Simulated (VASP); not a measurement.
# LaMg3 (P4/mmm) in VASP: notebook

Runs on LaMg3. Level: PBEsol. Tasks: single point.

Everything below comes from runs of VASP 6.6.1. Logs are shortened: lines on timing, memory, paths and dates and some standing lists are left out, and cuts for length are marked.

### Step 1. The cell of the first run

Symmetry: P4/mmm, No. 123, tetragonal system. Conventional cell: a = 4.753 Å, b = 4.753 Å, c = 4.967 Å, α = 90.00°, β = 90.00°, γ = 90.00°. Within 4.4 Å of La (site symmetry 4/mmm) lie 12 Mg at 3.36 to 3.44 Å. Mg (site symmetry mmm) has 8 Mg at 3.36 to 3.44 Å and 4 La at 3.44 Å within 4.4 Å. Mg (site symmetry 4/mmm) has 4 La at 3.36 Å and 8 Mg at 3.44 Å within 4.4 Å.

### Step 2. Single point, PBEsol

The input, INCAR:

```
ALGO     = Normal         # electronic algorithm
EDIFF    = 1E-6           # SCF threshold, eV
ENCUT    = 600            # plane-wave cutoff, eV
GGA      = PS             # functional
GGA_COMPAT= False        
ISIF     = 2              # what is computed and relaxed
ISMEAR   = 0              # smearing method
LASPH    = True           # aspherical terms in the spheres
LCHARG   = True           # write CHGCAR
LELF     = True           # ELF
LMAXMIX  = 6              # l up to which the mixer works
LREAL    = False          # projectors in reciprocal space
LVHAR    = True         
LWAVE    = False          # write WAVECAR
NBANDS   = 28             # bands
NELM     = 200            # most SCF steps
PREC     = Accurate       # precision mode
SIGMA    = 0.1            # smearing width, eV
```

The input, KPOINTS:

```
k-points
0
Gamma
  4 4 4
```

The input, POSCAR:

```
LaMg3
1.0
    4.7526530000      0.0000000000      0.0000000000
    0.0000000000      4.7526530000      0.0000000000
    0.0000000000      0.0000000000      4.9668650000
La Mg
1 3
Direct
    0.0000000000      0.0000000000      0.0000000000
    0.5000000000      0.0000000000      0.5000000000
    0.5000000000      0.5000000000      0.0000000000
    0.0000000000      0.5000000000      0.5000000000
```

Potentials or basis: VASP PAW PBE potentials, release 64 (La, Mg_sv).

Launch:

```sh
cat potpaw_PBE.64/La/POTCAR potpaw_PBE.64/Mg_sv/POTCAR > POTCAR
mpirun -np 1 vasp_std > vasp.out
```

OUTCAR:

```text
EDIFF = 1E-6
   ENCUT = 600
   GGA = PS
   ISIF = 2
   ISMEAR = 0
   LASPH = True
   LREAL = False
   NELM = 200
   PREC = Accurate

 ion  position               nearest neighbor table
   1  0.000  0.000  0.000-
   2  0.500  0.000  0.500-
   3  0.500  0.500  0.000-
   4  0.000  0.500  0.500-

  LATTYP: Found a simple tetragonal cell.
 ALAT       =     4.7526530000
 C/A-ratio  =     1.0450720892

  Lattice vectors:

 A1 = (   4.7526530000,   0.0000000000,   0.0000000000)
 A2 = (   0.0000000000,   4.7526530000,   0.0000000000)
 A3 = (   0.0000000000,   0.0000000000,   4.9668650000)

Analysis of symmetry for initial positions (statically):
=====================================================================
 Subroutine PRICEL returns:
 Original cell was already a primitive cell.

 Routine SETGRP: Setting up the symmetry group for a
 simple tetragonal supercell.

 Subroutine GETGRP returns: Found 16 space group operations
 (whereof 16 operations were pure point group operations)
 out of a pool of 16 trial point group operations.

The static configuration has the point symmetry D_4h.

Analysis of symmetry for dynamics (positions and initial velocities):
=====================================================================
 Subroutine PRICEL returns:
 Original cell was already a primitive cell.

 Routine SETGRP: Setting up the symmetry group for a
 simple tetragonal supercell.

 Subroutine GETGRP returns: Found 16 space group operations
 (whereof 16 operations were pure point group operations)
 out of a pool of 16 trial point group operations.

The dynamic configuration has the point symmetry D_4h.

 Subroutine INISYM returns: Found 16 space group operations
 (whereof 16 operations are pure point group operations),
 and found     1 'primitive' translations

----------------------------------------------------------------------------------------

                                     Primitive cell

  volume of cell :     112.1901

  direct lattice vectors                    reciprocal lattice vectors
     4.752653000  0.000000000  0.000000000     0.210408797  0.000000000  0.000000000
     0.000000000  4.752653000  0.000000000     0.000000000  0.210408797  0.000000000
     0.000000000  0.000000000  4.966865000     0.000000000  0.000000000  0.201334242

  length of vectors
     4.752653000  4.752653000  4.966865000     0.210408797  0.210408797  0.201334242

  position of ions in fractional coordinates (direct lattice)
     0.000000000  0.000000000  0.000000000
     0.500000000  0.000000000  0.500000000
     0.500000000  0.500000000  0.000000000
     0.000000000  0.500000000  0.500000000

  ion indices of the primitive-cell ions
   primitive index   ion index
                 1           1
                 2           2
                 3           3
                 4           4

----------------------------------------------------------------------------------------

 KPOINTS: k-points

Automatic generation of k-mesh.
 Grid dimensions read from file:
 generate k-points for:    4    4    4

 Generating k-lattice:

  Cartesian coordinates                     Fractional coordinates (reciprocal lattice)
     0.052602199  0.000000000  0.000000000     0.250000000  0.000000000  0.000000000
     0.000000000  0.052602199  0.000000000     0.000000000  0.250000000  0.000000000
     0.000000000  0.000000000  0.050333561     0.000000000  0.000000000  0.250000000

  Length of vectors
     0.052602199  0.052602199  0.050333561

  Shift w.r.t. Gamma in fractional coordinates (k-lattice)
     0.000000000  0.000000000  0.000000000

 Subroutine IBZKPT returns following result:
 ===========================================

 Found     18 irreducible k-points:

 Following reciprocal coordinates:
            Coordinates               Weight
  0.000000  0.000000  0.000000      1.000000
  0.250000  0.000000  0.000000      4.000000
  0.500000  0.000000  0.000000      2.000000
  0.250000  0.250000  0.000000      4.000000
  0.500000  0.250000  0.000000      4.000000
  0.500000  0.500000  0.000000      1.000000
[... 10 lines left out ...]
  0.500000  0.250000  0.500000      4.000000
  0.500000  0.500000  0.500000      1.000000
   k-points           NKPTS =     18   k-points in BZ     NKDIM =     18   number of bands    NBANDS=     28
   number of dos      NEDOS =    301   number of ions     NIONS =      4
   total plane-waves  NPLWV =  64000
   dimension x,y,z NGX =    40 NGY =   40 NGZ =   40
   dimension x,y,z NGXF=    80 NGYF=   80 NGZF=   80
   ions per type =               1   3
   NGX,Y,Z   is equivalent  to a cutoff of  13.99, 13.99, 13.39 a.u.
   NGXF,Y,Z  is equivalent  to a cutoff of  27.98, 27.98, 26.78 a.u.
 SYSTEM =  unknown system
   PREC   = accura    normal or accurate (medium, high low for compatibility)
   ISTART =      0    job   : 0-new  1-cont  2-samecut
   ICHARG =      2    charge: 1-file 2-atom 10-const
   ISPIN  =      1    spin polarized calculation?
   LNONCOLLINEAR =      F non collinear calculations
   LSORBIT =      F    spin-orbit coupling
   LASPH  =      T    aspherical Exc in radial PAW
   ENCUT  =  600.0 eV  44.10 Ry    6.64 a.u.   9.49  9.49  9.92*2*pi/ulx,y,z
   NELM   =    200;   NELMIN=  2; NELMDL= -5     # of ELM steps
   EDIFF  = 0.1E-05   stopping-criterion for ELM
   LREAL  =      F    real-space projection
   EDIFFG = 0.1E-04   stopping-criterion for IOM
   NSW    =      0    number of steps for IOM
   IBRION =     -1    ionic relax: 0-MD 1-quasi-New 2-CG
   NFREE  =      0    steps in history (QN), initial steepest desc. (CG)
   ISIF   =      2    stress and relaxation
   ISYM   =      2    0-nonsym 1-usesym 2-fastsym
   POTIM  = 0.5000    time-step for ionic-motion
   TEBEG  =    0.0;   TEEND  =   0.0 temperature during run
   PSTRESS=    0.0 pullay stress
   NELECT =      41.0000    total number of electrons
   NUPDOWN=      -1.0000    fix difference up-down
   EMIN   =  10.00;   EMAX   =-10.00  energy-range for DOS
   EFERMI =   0.00;   METHOD = LEGACY
   ISMEAR =     0;   SIGMA  =   0.10  broadening in eV -4-tet -1-fermi 0-gaus
   EFERMI_NEDOS =   21; number of points for ismear=-14 and -15
   IALGO  =     38    algorithm
   IMIX   =      4    mixing-type and parameters
     AMIX     =   0.40;   BMIX     =  1.00
     AMIX_MAG =   1.60;   BMIX_MAG =  1.00
  volume/ion in A,a.u.               =      28.05       189.27
  Fermi-wavevector in a.u.,A,eV,Ry     =   1.170446  2.211822 18.639207  1.369943
  Thomas-Fermi vector in A             =   2.306904
   LORBIT       =      0    0 simple, 1 ext, 2 COOP (PROOUT), +10 PAW based schemes
   GGA     = PS    functional components
   LHFCALC =     F    Hartree Fock is set to
   AEXX    =    0.0000 exact exchange contribution
   IVDW    =     0    specifies the selected vdW correction
   LEPSILON=     F    determine dielectric tensor
   LRPA    =     F    only Hartree local field effects (RPA)
 non-spin polarized calculation
 Gauss-broadening in eV      SIGMA  =   0.10
  energy-cutoff  :      600.00
  volume of cell :      112.19
 maximum number of plane-waves:      3768
 NGX is ok and might be reduce to    40
   NGX = 19   NGY = 19   NGZ = 19

 number of electron      41.0000028 magnetization

 Free energy of the ion-electron system (eV)
  ---------------------------------------------------
  ext. energy  EPLUGINS =         0.00000000
  ---------------------------------------------------
  free energy    TOTEN  =       -10.67288976 eV

  energy without entropy =      -10.65278755  energy(sigma->0) =      -10.66283866

 E-fermi :   3.6420     XC(G=0):  -8.8789

 val. band max:        3.5977716710   @ k =   0.5000   0.5000   0.2500
 cond. band min:       3.6507261209   @ k =   0.2500   0.2500   0.0000
 fundamental gap:      0.0529544499
 Fermi energy:         3.6419699443

 k-point     1 :       0.0000    0.0000    0.0000
  band No.  band energies     occupation
      1     -71.7346      2.00000
      2     -71.7339      2.00000
      3     -71.6836      2.00000
      4     -38.7046      2.00000
      5     -38.7046      2.00000
      6     -38.6889      2.00000
[... 20 lines left out ...]
     27       5.3895      0.00000
     28       5.5292      0.00000

 k-point     2 :       0.2500    0.0000    0.0000
  band No.  band energies     occupation
      1     -71.7345      2.00000
      2     -71.7339      2.00000
      3     -71.6836      2.00000
      4     -38.7039      2.00000
      5     -38.7038      2.00000
      6     -38.6895      2.00000
[... 20 lines left out ...]
     27       5.6240      0.00000
     28       5.6288      0.00000

 k-point     3 :       0.5000    0.0000    0.0000
  band No.  band energies     occupation
      1     -71.7342      2.00000
      2     -71.7342      2.00000
      3     -71.6836      2.00000
      4     -38.7032      2.00000
      5     -38.7030      2.00000
      6     -38.6902      2.00000
[... 20 lines left out ...]
     27       5.6435      0.00000
     28       5.6484      0.00000

 k-point     4 :       0.2500    0.2500    0.0000
  band No.  band energies     occupation
      1     -71.7345      2.00000
      2     -71.7340      2.00000
      3     -71.6836      2.00000
      4     -38.7060      2.00000
      5     -38.7009      2.00000
      6     -38.6924      2.00000
[... 392 lines left out ...]
     27       5.5829      0.00000
     28       5.6316      0.00000

 k-point    17 :       0.5000    0.2500    0.5000
  band No.  band energies     occupation
      1     -71.7342      2.00000
      2     -71.7342      2.00000
      3     -71.6836      2.00000
      4     -38.7068      2.00000
      5     -38.6995      2.00000
      6     -38.6938      2.00000
[... 20 lines left out ...]
     27       5.5908      0.00000
     28       5.6414      0.00000

 k-point    18 :       0.5000    0.5000    0.5000
  band No.  band energies     occupation
      1     -71.7342      2.00000
      2     -71.7342      2.00000
      3     -71.6835      2.00000
      4     -38.7083      2.00000
      5     -38.6980      2.00000
      6     -38.6952      2.00000
[... 20 lines left out ...]
     27       5.6338      0.00000
     28       5.6524      0.00000

------------------------ aborting loop because EDIFF is reached ----------------------------------------

  FORCE on cell =-STRESS in cart. coord.  units (eV):
  Direction    XX          YY          ZZ          XY          YZ          ZX
  --------------------------------------------------------------------------------------
  -------------------------------------------------------------------------------------
  Total       -1.0159229     -1.0159229     -0.4422675      0.0000000     -0.0000000      0.0000000
  in kB      -14.5083077    -14.5083077     -6.3159847      0.0000000     -0.0000000      0.0000000
  external PRESSURE =     -11.7775334 kB  Pullay stress =       0.0000000 kB

 VOLUME and BASIS-vectors are now :
 -----------------------------------------------------------------------------
  energy-cutoff  :      600.00
  volume of cell :      112.19
      direct lattice vectors                 reciprocal lattice vectors
     4.752653000  0.000000000  0.000000000     0.210408797  0.000000000  0.000000000
     0.000000000  4.752653000  0.000000000     0.000000000  0.210408797  0.000000000
     0.000000000  0.000000000  4.966865000     0.000000000  0.000000000  0.201334242

 POSITION                                       TOTAL-FORCE (eV/Angst)
 -----------------------------------------------------------------------------------
      0.00000      0.00000      0.00000         0.000000      0.000000      0.000000
      2.37633      0.00000      2.48343         0.000000      0.000000      0.000000
      2.37633      2.37633      0.00000         0.000000      0.000000      0.000000
      0.00000      2.37633      2.48343         0.000000      0.000000      0.000000
 -----------------------------------------------------------------------------------
    total drift:                               -0.000000      0.000000     -0.000000

  FREE ENERGIE OF THE ION-ELECTRON SYSTEM (eV)
  ---------------------------------------------------
  free  energy   TOTEN  =       -10.6728897648 eV

  energy  without entropy=      -10.6527875454  energy(sigma->0) =      -10.66283866
```

Wall time 56 s (1 thread of Intel Xeon Platinum 8488C (Sapphire Rapids), shared host); peak memory 0.28 GiB.

Results:

```yaml
Free_energy: -10.6729 eV
Pressure: -1.2 GPa
Band_gap_on_the_k_mesh: zero (an odd number of electrons rules out a gap without spin polarisation)
```

Levels at points of the mesh, in eV from the Fermi level:
| k point | band 18 | band 19 | band 20 | band 21 | band 22 | band 23 |
| --- | --- | --- | --- | --- | --- | --- |
| (0.00, 0.00, 0.00) | -1.25 | -1.03 | 0.41 | 0.76 | 0.76 | 1.72 |
| (0.50, 0.00, 0.00) | -3.63 | -0.53 | -0.39 | -0.09 | 1.17 | 1.59 |
| (0.50, 0.50, 0.00) | -1.80 | -1.80 | -1.76 | 0.27 | 0.27 | 1.50 |
| (0.00, 0.00, 0.50) | -3.72 | -0.49 | -0.07 | -0.07 | 1.27 | 1.63 |
| (0.50, 0.00, 0.50) | -1.99 | -1.89 | -1.77 | 0.42 | 0.57 | 1.61 |
| (0.50, 0.50, 0.50) | -2.20 | -2.20 | -1.35 | 0.02 | 0.21 | 0.21 |

Caveat: the cutoff is under 1.25 times the usual one of these potentials, so pressure, stress and relaxed cells hold a basis-set (Pulay) error; the PAW data sets were made with another functional, which shifts forces and pressure a little; spin-orbit coupling is left out, which moves the levels of the heavy elements.

### Step 3. Single point, PBEsol

Changes to INCAR since step 2:

```diff
@@ -2,3 +2,3 @@
 EDIFF    = 1E-6           # SCF threshold, eV
-ENCUT    = 600            # plane-wave cutoff, eV
+ENCUT    = 750            # plane-wave cutoff, eV
 GGA      = PS             # functional
```

KPOINTS is that of step 2.

POSCAR is that of step 2.

Potentials or basis: VASP PAW PBE potentials, release 64 (La, Mg_sv).

Launch:

```sh
cat potpaw_PBE.64/La/POTCAR potpaw_PBE.64/Mg_sv/POTCAR > POTCAR
mpirun -np 1 vasp_std > vasp.out
```

Run time: 64 s. Hardware: 1 thread of Intel Xeon 6975P-C (Granite Rapids), shared host; peak memory 0.34 GiB.

It converged, with:

```
Free energy            : -10.6487 eV
Pressure               : -1.4 GPa
Band gap on the k mesh : zero (an odd number of electrons rules out a gap without spin polarisation)
```

Stress tensor (GPa, compression positive):
```
-1.67  0.00  0.00
 0.00 -1.67  0.00
 0.00  0.00 -0.84
```

Levels at points of the mesh, in eV from the Fermi level:
| k point | band 17 | band 18 | band 19 | band 20 | band 21 | band 22 | band 23 | band 24 |
| --- | --- | --- | --- | --- | --- | --- | --- | --- |
| (0.00, 0.00, 0.00) | -5.49 | -1.26 | -1.03 | 0.41 | 0.76 | 0.76 | 1.72 | 1.72 |
| (0.50, 0.00, 0.00) | -3.71 | -3.64 | -0.53 | -0.39 | -0.09 | 1.16 | 1.59 | 1.66 |
| (0.50, 0.50, 0.00) | -3.29 | -1.81 | -1.81 | -1.76 | 0.27 | 0.27 | 1.50 | 1.69 |
| (0.00, 0.00, 0.50) | -3.89 | -3.73 | -0.49 | -0.07 | -0.07 | 1.26 | 1.63 | 1.63 |
| (0.50, 0.00, 0.50) | -3.37 | -2.00 | -1.89 | -1.77 | 0.42 | 0.57 | 1.61 | 1.68 |
| (0.50, 0.50, 0.50) | -2.29 | -2.21 | -2.21 | -1.35 | 0.02 | 0.21 | 0.21 | 1.93 |

Caveat: the PAW data sets were made with another functional, which shifts forces and pressure a little; spin-orbit coupling is left out, which moves the levels of the heavy elements.
